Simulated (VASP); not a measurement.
# YAlNi: structure and properties in VASP, part 2 of 7

Aim: relax YAlNi with SCAN, compute its properties on that cell and hold them against experiment. The start is a computed cell from the Materials Project.

VASP 6.6.1; SCAN, spin-polarised from a ferromagnetic start; plane waves and PAW (Y_sv, Al, Ni).

So far: The starting structure; Full relaxation (SCAN).

### 2. Full relaxation (SCAN) (continued)

Parts of OUTCAR (step 2):

```text
ion  position               nearest neighbor table
   1  0.000  0.583  0.000-   9 2.85   9 2.85   7 2.85   7 2.85   8 2.89   6 3.11   6 3.11   4 3.18
                             4 3.18   5 3.18   5 3.18   2 3.61   2 3.61   3 3.61   3 3.61
   2  0.583  0.000  0.000-   7 2.85   7 2.85   9 2.85   9 2.85   8 2.89   4 3.11   4 3.11   5 3.18
                             6 3.18   5 3.18   6 3.18   1 3.61   3 3.61   3 3.61   1 3.61
   3  0.417  0.417  0.000-   9 2.85   9 2.85   7 2.85   7 2.85   8 2.89   5 3.11   5 3.11   4 3.18
                             4 3.18   6 3.18   6 3.18   2 3.61   2 3.61   1 3.61   1 3.61
   4  0.233  0.000  0.500-   8 2.53   8 2.53   9 2.73   7 2.73   5 2.79   6 2.79   2 3.11   2 3.11
                             1 3.18   3 3.18   3 3.18   1 3.18
   5  0.767  0.767  0.500-   8 2.53   8 2.53   7 2.73   9 2.73   6 2.79   4 2.79   3 3.11   3 3.11
                             2 3.18   2 3.18   1 3.18   1 3.18
   6  0.000  0.233  0.500-   8 2.53   8 2.53   7 2.73   9 2.73   5 2.79   4 2.79   1 3.11   1 3.11
                             2 3.18   2 3.18   3 3.18   3 3.18
   7  0.667  0.333  0.500-   6 2.73   4 2.73   5 2.73   2 2.85   2 2.85   1 2.85   1 2.85   3 2.85
                             3 2.85
   8  0.000  0.000  0.000-   5 2.53   6 2.53   5 2.53   6 2.53   4 2.53   4 2.53   1 2.89   3 2.89
                             2 2.89
   9  0.333  0.667  0.500-   4 2.73   6 2.73   5 2.73   1 2.85   1 2.85   2 2.85   2 2.85   3 2.85
                             3 2.85

  LATTYP: Found a hexagonal cell.
 ALAT       =     6.9379733548
 C/A-ratio  =     0.5603782605

 Subroutine GETGRP returns: Found 12 space group operations
 (whereof 12 operations were pure point group operations)

The static configuration has the point symmetry D_3h.

 Found     16 irreducible k-points:

   k-points           NKPTS =     16   k-points in BZ     NKDIM =     16   number of bands    NBANDS=     51

   dimension x,y,z NGX =    48 NGY =   48 NGZ =   28
   dimension x,y,z NGXF=    96 NGYF=   96 NGZF=   56

   ENCUT  =  400.0 eV  29.40 Ry    5.42 a.u.  11.31 11.31  6.34*2*pi/ulx,y,z

   NELECT =      72.0000    total number of electrons

 k-points in reciprocal lattice and weights: Automatic mesh
   0.00000000  0.00000000  0.00000000       0.010
   0.25000000  0.00000000  0.00000000       0.062
   0.50000000  0.00000000  0.00000000       0.031
   0.25000000  0.25000000  0.00000000       0.062
   0.00000000  0.00000000  0.16666667       0.021
   0.25000000  0.00000000  0.16666667       0.125
   0.50000000  0.00000000  0.16666667       0.062
   0.25000000  0.25000000  0.16666667       0.125
   0.00000000  0.00000000  0.33333333       0.021
[...]
0.50000000  0.00000000  0.50000000       0.031
   0.25000000  0.25000000  0.50000000       0.062

 average (electrostatic) potential at core
       1 -38.2399       2 -38.2399       3 -38.2399       4 -76.5885       5 -76.5885
       6 -76.5885       7 -90.2903       8 -90.3021       9 -90.2903

 E-fermi :   6.1105

 spin component 1
 k-point     1 :       0.0000    0.0000    0.0000
  band No.  band energies     occupation
    ...
     30       4.3195      1.00000
     31       4.6518      1.00000
     32       4.6519      1.00000
     33       4.7071      1.00000
     34       4.7072      1.00000
     35       7.0144     -0.00000
     36       7.0215     -0.00000
     37       7.2838     -0.00000
     38       7.2838     -0.00000
     39       7.3145     -0.00000
    ...

 k-point     2 :       0.2500    0.0000    0.0000
  band No.  band energies     occupation
    ...
     30       4.3712      1.00000
     31       4.4303      1.00000
     32       4.5104      1.00000
     33       5.1759      1.00000
     34       5.3795      1.00000
     35       6.4134     -0.02701
     36       6.6732     -0.00026
     37       7.0078     -0.00000
     38       7.1123     -0.00000
     39       7.3823     -0.00000
    ...

 k-point     3 :       0.5000    0.0000    0.0000
  band No.  band energies     occupation
    ...
     30       4.2879      1.00000
     31       4.3733      1.00000
     32       4.7063      1.00000
     33       5.3908      1.00000
     34       6.0755      0.64578
     35       6.2073      0.13889
     36       6.4550     -0.01759
     37       6.4644     -0.01563
     38       7.1605     -0.00000
     39       7.3117     -0.00000
    ...

 k-point     4 :       0.2500    0.2500    0.0000
  band No.  band energies     occupation
    ...
     30       4.2649      1.00000
     31       4.2954      1.00000
     32       4.6854      1.00000
     33       5.1217      1.00000
     34       6.0736      0.65320
     35       6.2314      0.07809
     36       6.4640     -0.01571
     37       6.7592     -0.00002
     38       7.3147     -0.00000
     39       7.3492     -0.00000
    ...

 k-point     5 :       0.0000    0.0000    0.1667
  band No.  band energies     occupation
    ...
     31       4.7183      1.00000
     32       4.7184      1.00000
     33       4.7613      1.00000
     34       4.7614      1.00000
     35       5.4512      1.00002
     36       6.9789     -0.00000
     37       6.9789     -0.00000
     38       7.0917     -0.00000
     39       7.3629     -0.00000
     40       7.9958     -0.00000
    ...

 k-point     6 :       0.2500    0.0000    0.1667
  band No.  band energies     occupation
    ...
     31       4.4557      1.00000
     32       4.4652      1.00000
     33       5.2683      1.00000
     34       5.4164      1.00001
     35       5.4649      1.00002
     36       6.1849      0.20815
     37       6.6137     -0.00108
     38       7.0897     -0.00000
     39       7.2180     -0.00000
     40       7.6241     -0.00000
    ...

  Total        0.0031532      0.0031532     -0.0281260      0.0000000     -0.0000000     -0.0000000
  in kB        0.0314778      0.0314778     -0.2807782      0.0000000     -0.0000000     -0.0000000
  external PRESSURE =      -0.0726075 kB  Pullay stress =       0.0000000 kB

  energy-cutoff  :      400.00
  volume of cell :      160.49
      direct lattice vectors                 reciprocal lattice vectors
     6.951487742  0.000000000  0.000000000     0.143854098  0.083054202  0.000000000
    -3.475743871  6.020164979 -0.000000000    -0.000000000  0.166108405  0.000000000
    -0.000000000 -0.000000000  3.835034820    -0.000000000  0.000000000  0.260753825

 POSITION                                       TOTAL-FORCE (eV/Angst)
 -----------------------------------------------------------------------------------
     -2.02563      3.50850     -0.00000        -0.004578      0.007928     -0.000000
      4.05127      0.00000      0.00000         0.009155      0.000000     -0.000000
      1.45011      2.51167     -0.00000        -0.004578     -0.007928      0.000000
      1.62606      0.00000      1.91752        -0.007209      0.000000      0.000000
      2.66271      4.61195      1.91752         0.003604      0.006243     -0.000000
     -0.81303      1.40821      1.91752         0.003604     -0.006243      0.000000
      3.47574      2.00672      1.91752        -0.000000      0.000000     -0.000000
      0.00000      0.00000     -0.00000        -0.000000      0.000000     -0.000000
     -0.00000      4.01344      1.91752         0.000000      0.000000     -0.000000
 -----------------------------------------------------------------------------------
    total drift:                               -0.000102     -0.000177      0.000005

  FREE ENERGIE OF THE ION-ELECTRON SYSTEM (eV)
  ---------------------------------------------------
  free  energy   TOTEN  =      -160.8717403439 eV

  energy  without entropy=     -160.8545785795  energy(sigma->0) =     -160.86601976

 reached required accuracy - stopping structural energy minimisation

 total charge
# of ion       s       p       d       f       tot
--------------------------------------------------
    1        2.228   6.410   1.008   0.041   9.686
    2        2.228   6.410   1.008   0.041   9.686
    3        2.228   6.410   1.008   0.041   9.686
    4        0.432   0.399   0.000   0.000   0.831
    5        0.432   0.399   0.000   0.000   0.831
    6        0.432   0.399   0.000   0.000   0.831
    7        0.595   0.377   8.388   0.000   9.360
    8        0.567   0.517   8.402   0.000   9.486
    9        0.595   0.377   8.388   0.000   9.360
--------------------------------------------------
tot          9.736  21.698  28.200   0.124  59.758

 magnetization (x)
# of ion       s       p       d       f       tot
--------------------------------------------------
    1       -0.000  -0.001  -0.002  -0.000  -0.002
    2       -0.000  -0.001  -0.002  -0.000  -0.002
    3       -0.000  -0.001  -0.002  -0.000  -0.002
    4       -0.000  -0.000   0.000   0.000  -0.000
    5       -0.000  -0.000   0.000   0.000  -0.000
    6       -0.000  -0.000   0.000   0.000  -0.000
    7        0.000  -0.001  -0.000   0.000  -0.002
    8       -0.001   0.001  -0.005   0.000  -0.006
    9        0.000  -0.001  -0.000   0.000  -0.002
--------------------------------------------------
tot         -0.000  -0.005  -0.011  -0.000  -0.017

[... 6 further parts left out ...]
```

CONTCAR:

```
YAlNi
   1.00000000000000
     6.9514877421450691    0.0000000000000000    0.0000000000000000
    -3.4757438710725346    6.0201649787572018   -0.0000000000000000
    -0.0000000000000000   -0.0000000000000000    3.8350348197901365
  Y               Al              Ni
     3     3     3
Direct
     0.0000000000000000    0.5827912794617511    0.0000000000000000
     0.5827912794617511    0.0000000000000000    0.0000000000000000
     0.4172087205382489    0.4172087205382489    0.0000000000000000
     0.2339160133027384    0.0000000000000000    0.5000000000000000
     0.7660839866972619    0.7660839866972619    0.5000000000000000
     0.0000000000000000    0.2339160133027384    0.5000000000000000
     0.6666666699999979    0.3333333300000021    0.5000000000000000
     0.0000000000000000    0.0000000000000000    0.0000000000000000
     0.3333333300000021    0.6666666699999979    0.5000000000000000
```

The moments of the start collapse, so the state is non-magnetic; other starts or orders were not tried. The k-mesh is coarse for a metal. The PAW data sets were made with PBE, which is usual practice but a small mismatch for other functionals. The run keeps the 12 symmetry operations of its start, so it cannot find a distortion of lower symmetry.

Relaxation path:

| step | energy less that of the first step (eV) | largest force (eV/Å) | pressure (GPa) | volume (Å³) |
| --- | --- | --- | --- | --- |
| 1 | 0.0000 | 0.1212 | -1.05 | 162.07 |
| 2 | -0.0102 | 0.0651 | 0.82 | 159.31 |
| 3 | -0.0110 | 0.0779 | 0.43 | 159.92 |
| 4 | -0.0110 | 0.0806 | 0.34 | 160.05 |
| 5 | -0.0141 | 0.0107 | 0.09 | 160.33 |
| 6 | -0.0143 | 0.0271 | 0.00 | 160.45 |
| 7 | -0.0143 | 0.0282 | 0.00 | 160.46 |
| 8 | -0.0146 | 0.0165 | -0.01 | 160.48 |
| 9 | -0.0147 | 0.0143 | -0.01 | 160.48 |
| 10 | -0.0148 | 0.0092 | -0.01 | 160.49 |

| conventional cell, symmetrised | before | after | change |
| --- | --- | --- | --- |
| a (Å) | 6.938 | 6.951 | +0.2 % |
| b (Å) | 6.938 | 6.951 | +0.2 % |
| c (Å) | 3.888 | 3.835 | -1.4 % |
| volume (Å³/atom) | 18.01 | 17.83 | -1.0 % |

Final coordinates:

```xyz
9
Lattice="6.9515 0.0000 0.0000 -3.4757 6.0202 0.0000 0.0000 0.0000 3.8350" Properties=species:S:1:pos:R:3 pbc="T T T"
Y    -2.0256    3.5085    0.0000
Y     4.0513    0.0000    0.0000
Y     1.4501    2.5117    0.0000
Al    1.6261    0.0000    1.9175
Al    2.6627    4.6120    1.9175
Al   -0.8130    1.4082    1.9175
Ni    3.4757    2.0067    1.9175
Ni    0.0000    0.0000    0.0000
Ni    0.0000    4.0134    1.9175
```

Numbers from this step:

- electrons: 72
- bands: 51
- irreducible k points: 16
- symmetry operations: 12
- free energy (TOTEN): -160.8717 eV
- energy at zero smearing: -160.8660 eV
- Fermi energy: 6.111 eV
- pressure: -0.007261 GPa
- moment of the cell, from the last line of the log: -0.0238 μB
- metallic: yes
- SCF cycles over all ionic steps: 120

Spin moment in the PAW sphere by atom:

| atom | spin moment in the PAW sphere (μB) |
| --- | --- |
| Y1 | -0.0020 |
| Y2 | -0.0020 |
| Y3 | -0.0020 |
| Al4 | 0.0000 |
| Al5 | 0.0000 |
| Al6 | 0.0000 |
| Ni7 | -0.0020 |
| Ni8 | -0.0060 |
| Ni9 | -0.0020 |

It ends with a largest force of 0.009 eV/Å and a pressure of -0.01 GPa.

Measured cost of this study's runs, whether or not they are used above (VASP, SCAN, spin-polarised, YAlNi, 9 atoms, cutoff 400 eV), all on 8 MPI ranks of AMD EPYC 9R45 (Zen 5), shared host:

| run | k-mesh | runs | wall time |
| --- | --- | --- | --- |
| cell relaxation | 4×4×6 | 1 | 12 min |
| SCF | 4×4×6 | 8 | 1.8 to 2.6 min each |
| SCF and bands | 4×4×6 | 1 | 6.1 min |
| SCF and DOS | 6×6×9 | 1 | 6.1 min |

(Part 2 of 7 ends here.)

[Lines on the potential files, build, host, timing and source positions are cut from VASP's logs without a mark.]

[Logs are printed without paths, hosts, clocks, repeated set-up lines and the standing remarks that a program may print on its own settings, such as how far it seeks lower states.]

[Hosts, paths, dates, database ids (printed as entryN), source tags and the programs' standing remarks are cut or masked in the printed files.]

[A measured line is paired with the nearest computed mode of its activity, which favours agreement.]

[In band tables of VASP the shares of atoms and orbitals are scaled to a sum of 1 inside the atoms' spheres.]
